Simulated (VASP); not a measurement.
# LaBi (Fm-3m) in VASP: notebook

LaBi is run at these levels: PBEsol; tasks: single point.

Everything below comes from runs of VASP 6.6.1. Logs are shortened: lines on timing, memory, paths and dates and some standing lists are left out, and cuts for length are marked.

## 1. The cell of the first run

Symmetry: Fm-3m, No. 225, cubic system. The conventional cell has a = 6.283 Å, b = 6.283 Å, c = 6.283 Å, α = 90.00°, β = 90.00°, γ = 90.00°. La (site symmetry m-3m) has 6 Bi at 3.14 Å within 4.1 Å. Bi (site symmetry m-3m) has 6 La at 3.14 Å within 4.1 Å.

## 2. Single point, PBEsol (31.01 Å³/atom)

Contents of INCAR:

```
ALGO = Fast ; EDIFF = 1E-6
ENCUT = 520 ; GGA = PS
ISIF = 2 ; ISMEAR = 0
LASPH = T ; LCHARG = T
LELF = T ; LREAL = F
LVHAR = T ; LWAVE = F
NBANDS = 20 ; NELM = 60
PREC = Accurate ; SIGMA = 0.1
```

Contents of KPOINTS:

```
k-points
0
Gamma
  12 12 12
```

Contents of POSCAR:

```
LaBi
1.0
    0.0000000000      3.1416644311      3.1416644311
    3.1416644311      0.0000000000      3.1416644311
    3.1416644311      3.1416644311      0.0000000000
La Bi
1 1
Direct
    0.0000000000      0.0000000000      0.0000000000
    0.5000000000      0.5000000000      0.5000000000
```

Potentials or basis: VASP PAW PBE potentials, release 64 (La, Bi_d).

Started as:

```bash
cat potpaw_PBE.64/La/POTCAR potpaw_PBE.64/Bi_d/POTCAR > POTCAR
mpirun -np 1 vasp_std > vasp.out
```

OUTCAR:

```text
EDIFF = 1E-6
   ENCUT = 520
   GGA = PS
   ISIF = 2
   ISMEAR = 0
   LASPH = T
   LREAL = F
   NELM = 60
   PREC = Accurate

 ion  position               nearest neighbor table
   1  0.000  0.000  0.000-   2 3.14   2 3.14   2 3.14   2 3.14   2 3.14   2 3.14
   2  0.500  0.500  0.500-   1 3.14   1 3.14   1 3.14   1 3.14   1 3.14   1 3.14

  LATTYP: Found a face centered cubic cell.
 ALAT       =     6.2833288622

  Lattice vectors:

 A1 = (   0.0000000000,   3.1416644311,   3.1416644311)
 A2 = (   3.1416644311,   0.0000000000,   3.1416644311)
 A3 = (   3.1416644311,   3.1416644311,   0.0000000000)

Analysis of symmetry for initial positions (statically):
=====================================================================
 Subroutine PRICEL returns:
 Original cell was already a primitive cell.

 Routine SETGRP: Setting up the symmetry group for a
 face centered cubic supercell.

 Subroutine GETGRP returns: Found 48 space group operations
 (whereof 48 operations were pure point group operations)
 out of a pool of 48 trial point group operations.

The static configuration has the point symmetry O_h .

Analysis of symmetry for dynamics (positions and initial velocities):
=====================================================================
 Subroutine PRICEL returns:
 Original cell was already a primitive cell.

 Routine SETGRP: Setting up the symmetry group for a
 face centered cubic supercell.

 Subroutine GETGRP returns: Found 48 space group operations
 (whereof 48 operations were pure point group operations)
 out of a pool of 48 trial point group operations.

The dynamic configuration has the point symmetry O_h .

 Subroutine INISYM returns: Found 48 space group operations
 (whereof 48 operations are pure point group operations),
 and found     1 'primitive' translations

----------------------------------------------------------------------------------------

                                     Primitive cell

  volume of cell :      62.0168

  direct lattice vectors                    reciprocal lattice vectors
     0.000000000  3.141664431  3.141664431    -0.159151307  0.159151307  0.159151307
     3.141664431  0.000000000  3.141664431     0.159151307 -0.159151307  0.159151307
     3.141664431  3.141664431  0.000000000     0.159151307  0.159151307 -0.159151307

  length of vectors
     4.442984447  4.442984447  4.442984447     0.275658150  0.275658150  0.275658150

  position of ions in fractional coordinates (direct lattice)
     0.000000000  0.000000000  0.000000000
     0.500000000  0.500000000  0.500000000

  ion indices of the primitive-cell ions
   primitive index   ion index
                 1           1
                 2           2

----------------------------------------------------------------------------------------

 KPOINTS: k-points

Automatic generation of k-mesh.
 Grid dimensions read from file:
 generate k-points for:   12   12   12

 Generating k-lattice:

  Cartesian coordinates                     Fractional coordinates (reciprocal lattice)
    -0.013262609  0.013262609  0.013262609     0.083333333  0.000000000  0.000000000
     0.013262609 -0.013262609  0.013262609     0.000000000  0.083333333  0.000000000
     0.013262609  0.013262609 -0.013262609     0.000000000  0.000000000  0.083333333

  Length of vectors
     0.022971512  0.022971512  0.022971512

  Shift w.r.t. Gamma in fractional coordinates (k-lattice)
     0.000000000  0.000000000  0.000000000

 Subroutine IBZKPT returns following result:
 ===========================================

 Found     72 irreducible k-points:

 Following reciprocal coordinates:
            Coordinates               Weight
  0.000000  0.000000  0.000000      1.000000
  0.083333  0.000000  0.000000      8.000000
  0.166667  0.000000  0.000000      8.000000
  0.250000  0.000000  0.000000      8.000000
  0.333333  0.000000  0.000000      8.000000
  0.416667  0.000000  0.000000      8.000000
[... 16 lines left out ...]
  0.500000  0.166667  0.000000     24.000000
 -0.416667  0.166667  0.000000     24.000000
 [... further k-points ...]
   k-points           NKPTS =     72   k-points in BZ     NKDIM =     72   number of bands    NBANDS=     20
   number of dos      NEDOS =    301   number of ions     NIONS =      2
   total plane-waves  NPLWV =  46656
   dimension x,y,z NGX =    36 NGY =   36 NGZ =   36
   dimension x,y,z NGXF=    72 NGYF=   72 NGZF=   72
   ions per type =               1   1
   NGX,Y,Z   is equivalent  to a cutoff of  13.47, 13.47, 13.47 a.u.
   NGXF,Y,Z  is equivalent  to a cutoff of  26.94, 26.94, 26.94 a.u.
 SYSTEM =  unknown system
   PREC   = accura    normal or accurate (medium, high low for compatibility)
   ISTART =      0    job   : 0-new  1-cont  2-samecut
   ICHARG =      2    charge: 1-file 2-atom 10-const
   ISPIN  =      1    spin polarized calculation?
   LNONCOLLINEAR =      F non collinear calculations
   LSORBIT =      F    spin-orbit coupling
[... 33 lines left out ...]
   LRPA    =     F    only Hartree local field effects (RPA)
 non-spin polarized calculation
 RMM-DIIS sequential band-by-band and
 Gauss-broadening in eV      SIGMA  =   0.10
  energy-cutoff  :      520.00
  volume of cell :       62.02
 maximum number of plane-waves:      1700
 NGX is ok and might be reduce to    36
   NGX = 17   NGY = 17   NGZ = 17

 number of electron      25.9999999 magnetization

 Free energy of the ion-electron system (eV)
  ---------------------------------------------------
  ext. energy  EPLUGINS =         0.00000000
  ---------------------------------------------------
  free energy    TOTEN  =       -11.57388450 eV

  energy without entropy =      -11.57224592  energy(sigma->0) =      -11.57306521

 E-fermi :   8.2043     XC(G=0): -10.3210

 val. band max:        8.0276641962   @ k =   0.5000   0.5000   0.0000
 cond. band min:       8.2066513263   @ k =   0.0833   0.0000   0.0000
 fundamental gap:      0.1789871301
 Fermi energy:         8.2043433695

 k-point     1 :       0.0000    0.0000    0.0000
  band No.  band energies     occupation
      1     -24.1275      2.00000
      2     -13.6218      2.00000
      3     -13.6218      2.00000
      4     -13.5469      2.00000
      5     -13.5469      2.00000
      6     -13.5469      2.00000
[... 12 lines left out ...]
     19      10.8836      0.00000
     20      10.8941      0.00000

 k-point     2 :       0.0833    0.0000    0.0000
  band No.  band energies     occupation
      1     -24.1252      2.00000
      2     -13.6241      2.00000
      3     -13.6241      2.00000
      4     -13.5469      2.00000
      5     -13.5461      2.00000
      6     -13.5461      2.00000
[... 12 lines left out ...]
     19      10.5730      0.00000
     20      10.8960      0.00000

 k-point     3 :       0.1667    0.0000    0.0000
  band No.  band energies     occupation
      1     -24.1188      2.00000
      2     -13.6305      2.00000
      3     -13.6305      2.00000
      4     -13.5469      2.00000
      5     -13.5442      2.00000
      6     -13.5442      2.00000
[... 12 lines left out ...]
     19      10.6944      0.00000
     20      10.9016      0.00000

 k-point     4 :       0.2500    0.0000    0.0000
  band No.  band energies     occupation
      1     -24.1101      2.00000
      2     -13.6395      2.00000
      3     -13.6395      2.00000
      4     -13.5472      2.00000
      5     -13.5413      2.00000
      6     -13.5413      2.00000
[... 12 lines left out ...]
     19      10.7527      0.00000
     20      10.9046      0.00000

 k-point     5 :       0.3333    0.0000    0.0000
  band No.  band energies     occupation
      1     -24.1014      2.00000
      2     -13.6486      2.00000
      3     -13.6486      2.00000
      4     -13.5475      2.00000
      5     -13.5383      2.00000
      6     -13.5383      2.00000
[... 12 lines left out ...]
     19      10.8168      0.00000
     20      10.9097      0.00000
[... 353 lines left out ...]
      6     -13.5367      2.00000
[... 12 lines left out ...]
     19      10.7844      0.00000
     20      10.9311      0.00000

 k-point    22 :       0.4167    0.1667    0.0000
  band No.  band energies     occupation
      1     -24.0962      2.00000
      2     -13.6439      2.00000
      3     -13.6369      2.00000
      4     -13.5475      2.00000
      5     -13.5370      2.00000
      6     -13.5342      2.00000
[... 12 lines left out ...]
     19      10.8288      0.00000
     20      10.9099      0.00000

 k-point    23 :       0.5000    0.1667    0.0000
  band No.  band energies     occupation
      1     -24.0919      2.00000
      2     -13.6464      2.00000
      3     -13.6416      2.00000
      4     -13.5460      2.00000
      5     -13.5364      2.00000
      6     -13.5331      2.00000
[... 12 lines left out ...]
     19      10.8510      0.00000
     20      10.8946      0.00000

 k-point    24 :      -0.4167    0.1667    0.0000
  band No.  band energies     occupation
      1     -24.0912      2.00000
      2     -13.6535      2.00000
      3     -13.6379      2.00000
      4     -13.5450      2.00000
      5     -13.5365      2.00000
      6     -13.5337      2.00000
[... 12 lines left out ...]
     19      10.8529      0.00000
     20      10.8818      0.00000

 [... further k-points ...]
[... 5 lines left out ...]
  --------------------------------------------------------------------------------------
  -------------------------------------------------------------------------------------
  Total        3.3759735      3.3759735      3.3759735      0.0000000      0.0000000      0.0000000
  in kB       87.2168176     87.2168176     87.2168176      0.0000000      0.0000000      0.0000000
  external PRESSURE =      87.2168176 kB  Pullay stress =       0.0000000 kB

 VOLUME and BASIS-vectors are now :
 -----------------------------------------------------------------------------
  energy-cutoff  :      520.00
  volume of cell :       62.02
      direct lattice vectors                 reciprocal lattice vectors
     0.000000000  3.141664431  3.141664431    -0.159151307  0.159151307  0.159151307
     3.141664431  0.000000000  3.141664431     0.159151307 -0.159151307  0.159151307
     3.141664431  3.141664431  0.000000000     0.159151307  0.159151307 -0.159151307

 POSITION                                       TOTAL-FORCE (eV/Angst)
 -----------------------------------------------------------------------------------
      0.00000      0.00000      0.00000        -0.000000     -0.000000      0.000000
      3.14166      3.14166      3.14166         0.000000      0.000000     -0.000000
 -----------------------------------------------------------------------------------
    total drift:                                0.000000      0.000000      0.000000

  FREE ENERGIE OF THE ION-ELECTRON SYSTEM (eV)
  ---------------------------------------------------
  free  energy   TOTEN  =       -11.5738845016 eV

  energy  without entropy=      -11.5722459159  energy(sigma->0) =      -11.57306521
```

Run time: 2.6 min. Hardware: 1 thread of Intel Xeon Platinum 8488C (Sapphire Rapids), shared host; peak memory 0.29 GiB.

Results:

```yaml
Free_energy: -11.5739 eV
Pressure: 8.7 GPa
Band_gap_on_the_k_mesh: zero (bands 13 and 14 overlap by 0.61 eV)
```

Caveat: the cell stands under pressure; the PAW data sets were made with another functional, which shifts forces and pressure a little; spin-orbit coupling is left out, which moves the levels of the heavy elements.

## 3. Single point, PBEsol (32.07 Å³/atom)

This run uses another cell than the first one, of 32.07 Å³/atom.

Contents of INCAR:

```
SYSTEM = LaBi
PREC = Accurate
ENCUT = 520
EDIFF = 1E-6
ISMEAR = 0
SIGMA = 0.1
LREAL = .False.
LASPH = .True.
NELM = 100
ALGO = Normal
ISIF = 2
LWAVE = .False.
LCHARG = .False.
GGA = PS
NBANDS = 20
```

Contents of KPOINTS:

```
Automatic mesh
0
Gamma
  12 12 12
  0 0 0
```

Contents of POSCAR:

```
LaBi
1.0
    0.0000000000      3.1769669863      3.1769669863
    3.1769669863      0.0000000000      3.1769669863
    3.1769669863      3.1769669863      0.0000000000
La Bi
1 1
Direct
    0.0000000000      0.0000000000      0.0000000000
    0.5000000000      0.5000000000      0.5000000000
```

Potentials or basis: VASP PAW PBE potentials, release 64 (La, Bi_d).

Started as:

```bash
cat potpaw_PBE.64/La/POTCAR potpaw_PBE.64/Bi_d/POTCAR > POTCAR
mpirun -np 1 vasp_std > vasp.out
```

Run time: 60 s. Hardware: 1 thread of Intel Xeon Platinum 8488C (Sapphire Rapids), shared host; peak memory 0.28 GiB.

The run converged. Its results:

* Free energy: -11.6711 eV
* Pressure: 6.0 GPa
* Band gap on the k mesh: zero (bands 13 and 14 overlap by 0.56 eV)

Levels at points of the mesh, in eV from the Fermi level:
```csv
k point,band 9,band 10,band 11,band 12,band 13,band 14,band 15,band 16,band 17,band 18
"(0.00, 0.00, 0.00)",-16.09,-10.81,0.30,0.30,0.30,1.16,1.16,1.16,2.03,2.15
"(0.50, 0.00, 0.00)",-16.03,-9.40,-3.64,-1.89,-1.89,1.91,2.24,2.24,2.48,2.48
"(0.50, 0.50, 0.00)",-16.23,-10.35,-1.60,-0.51,-0.22,-0.22,2.28,2.32,2.38,2.38
```

Caveat: the cell stands under pressure; the PAW data sets were made with another functional, which shifts forces and pressure a little; spin-orbit coupling is left out, which moves the levels of the heavy elements.

## 4. Single point, PBEsol (33.12 Å³/atom)

This run uses another cell than the first one, of 33.12 Å³/atom.

Contents of INCAR:

```
PREC = Accurate
ENCUT = 520
EDIFF = 1E-6
ISMEAR = 0
SIGMA = 0.1
LREAL = False
LASPH = True
NELM = 80
ALGO = Normal
ISIF = 2
LWAVE = False
LCHARG = False
GGA = PS
NBANDS = 20
```

Contents of KPOINTS:

```
regular mesh
0
Gamma
  12 12 12
```

Contents of POSCAR:

```
LaBi
1.0
    0.0000000000      3.2115019418      3.2115019418
    3.2115019418      0.0000000000      3.2115019418
    3.2115019418      3.2115019418      0.0000000000
La Bi
1 1
Direct
    0.0000000000      0.0000000000      0.0000000000
    0.5000000000      0.5000000000      0.5000000000
```

Started as:

```bash
cat potpaw_PBE.64/La/POTCAR potpaw_PBE.64/Bi_d/POTCAR > POTCAR
mpirun -np 1 vasp_std > vasp.out
```

Run time: 60 s. Hardware: 1 thread of Intel Xeon Platinum 8488C (Sapphire Rapids), shared host; peak memory 0.29 GiB.

The run converged. Its results:

| Item | Value |
| --- | --- |
| Free energy | -11.7346 eV |
| Pressure | 3.6 GPa |
| Band gap on the k mesh | zero (bands 13 and 14 overlap by 0.57 eV) |

Levels at points of the mesh, in eV from the Fermi level:
| k point | band 9 | band 10 | band 11 | band 12 | band 13 | band 14 | band 15 | band 16 | band 17 | band 18 |
| --- | --- | --- | --- | --- | --- | --- | --- | --- | --- | --- |
| (0.00, 0.00, 0.00) | -16.18 | -10.72 | 0.28 | 0.28 | 0.28 | 1.16 | 1.16 | 1.16 | 1.96 | 2.09 |
| (0.50, 0.00, 0.00) | -16.13 | -9.44 | -3.55 | -1.83 | -1.83 | 1.84 | 2.14 | 2.14 | 2.36 | 2.36 |
| (0.50, 0.50, 0.00) | -16.30 | -10.27 | -1.63 | -0.44 | -0.26 | -0.26 | 2.18 | 2.22 | 2.27 | 2.27 |

Caveat: the cell stands under pressure; the PAW data sets were made with another functional, which shifts forces and pressure a little; spin-orbit coupling is left out, which moves the levels of the heavy elements.

## 5. Single point, PBEsol (34.18 Å³/atom)

This run uses another cell than the first one, of 34.18 Å³/atom.

Contents of INCAR:

```
SYSTEM = LaBi
ALGO = Normal
EDIFF = 1E-7
ENCUT = 520
GGA = PS
ISIF = 2
ISMEAR = 0
LASPH = .TRUE.
LCHARG = .FALSE.
LREAL = .FALSE.
LWAVE = .FALSE.
NBANDS = 20
NELM = 60
PREC = Accurate
SIGMA = 0.1
```

Contents of KPOINTS:

```
k-points
0
G
  12 12 12
  0 0 0
```

Contents of POSCAR:

```
LaBi
1.0
    0.0000000000      3.2453097098      3.2453097098
    3.2453097098      0.0000000000      3.2453097098
    3.2453097098      3.2453097098      0.0000000000
La Bi
1 1
Direct
    0.0000000000      0.0000000000      0.0000000000
    0.5000000000      0.5000000000      0.5000000000
```

Started as:

```bash
cat potpaw_PBE.64/La/POTCAR potpaw_PBE.64/Bi_d/POTCAR > POTCAR
mpirun -np 1 vasp_std > vasp.out
```

It took 65 s on 1 thread of Intel Xeon Platinum 8488C (Sapphire Rapids), shared host; peak memory 0.29 GiB.

Results (log left out):

```
Free energy            : -11.7694 eV
Pressure               : 1.6 GPa
Band gap on the k mesh : zero (bands 13 and 14 overlap by 0.57 eV)
```

Levels at points of the mesh, in eV from the Fermi level:
```csv
k point,band 11,band 12,band 13,band 14,band 15,band 16
"(0.00, 0.00, 0.00)",0.25,0.25,0.25,1.16,1.16,1.16
"(0.50, 0.00, 0.00)",-3.46,-1.77,-1.77,1.78,2.05,2.05
"(0.50, 0.50, 0.00)",-1.65,-0.38,-0.29,-0.29,2.08,2.12
```

Caveat: the PAW data sets were made with another functional, which shifts forces and pressure a little; spin-orbit coupling is left out, which moves the levels of the heavy elements.

## 6. Single point, PBEsol (36.29 Å³/atom)

This run uses another cell than the first one, of 36.29 Å³/atom.

Contents of INCAR:

```
ALGO = Normal
EDIFF = 1E-6
ENCUT = 520
GGA = PS
ISIF = 2
ISMEAR = 0
LASPH = True
LCHARG = True
LELF = True
LREAL = False
LVHAR = True
LWAVE = False
NBANDS = 20
NELM = 80
PREC = Accurate
SIGMA = 0.1
```

Contents of KPOINTS:

```
k-points
0
Gamma
  12 12 12
```

Contents of POSCAR:

```
LaBi
1.0
    0.0000000000      3.3108891907      3.3108891907
    3.3108891907      0.0000000000      3.3108891907
    3.3108891907      3.3108891907      0.0000000000
La Bi
1 1
Direct
    0.0000000000      0.0000000000      0.0000000000
    0.5000000000      0.5000000000      0.5000000000
```

Potentials or basis: VASP PAW PBE potentials, release 64 (La, Bi_d).

Started as:

```bash
cat potpaw_PBE.64/La/POTCAR potpaw_PBE.64/Bi_d/POTCAR > POTCAR
mpirun -np 1 vasp_std > vasp.out
```

Run time: 62 s. Hardware: 1 thread of Intel Xeon Platinum 8488C (Sapphire Rapids), shared host; peak memory 0.3 GiB.

It converged, with:

```
Free energy            : -11.7691 eV
Pressure               : -1.6 GPa
Band gap on the k mesh : zero (bands 13 and 14 overlap by 0.49 eV)
```

Levels at points of the mesh, in eV from the Fermi level:
```csv
k point,band 10,band 11,band 12,band 13,band 14,band 15,band 16,band 17
"(0.00, 0.00, 0.00)",-10.48,0.21,0.21,0.21,1.15,1.15,1.15,1.73
"(0.50, 0.00, 0.00)",-9.50,-3.30,-1.66,-1.66,1.64,1.86,1.86,2.03
"(0.50, 0.50, 0.00)",-10.07,-1.67,-0.34,-0.34,-0.28,1.89,1.92,1.96
```

Caveat: the PAW data sets were made with another functional, which shifts forces and pressure a little; spin-orbit coupling is left out, which moves the levels of the heavy elements.

## 7. Summary

| cell | gap on the mesh (eV) | pressure (GPa) |
| --- | --- | --- |
| a = 4.443 Å, angles 60.0°, 2 atoms | none | 8.7 |
| a = 4.493 Å, angles 60.0°, 2 atoms | none | 6.0 |
| a = 4.542 Å, angles 60.0°, 2 atoms | none | 3.6 |
| a = 4.590 Å, angles 60.0°, 2 atoms | none | 1.6 |
| a = 4.682 Å, angles 60.0°, 2 atoms | none | -1.6 |

Alike in all rows: task single point; level PBEsol; potentials or basis VASP PAW PBE potentials, release 64 (La, Bi_d); no spin polarisation; k mesh 12 × 12 × 12; cutoff (eV) 520; smearing gaussian 0.1 eV.

Caveats: the PAW data sets were made with another functional, which shifts forces and pressure a little; spin-orbit coupling is left out, which moves the levels of the heavy elements; the cell stands under pressure (at least some runs).

Total energies depend on the potentials used, so only differences within one code and one set of settings carry meaning.

The gap in the log of VASP goes by the Fermi energy; the results here count the filled bands.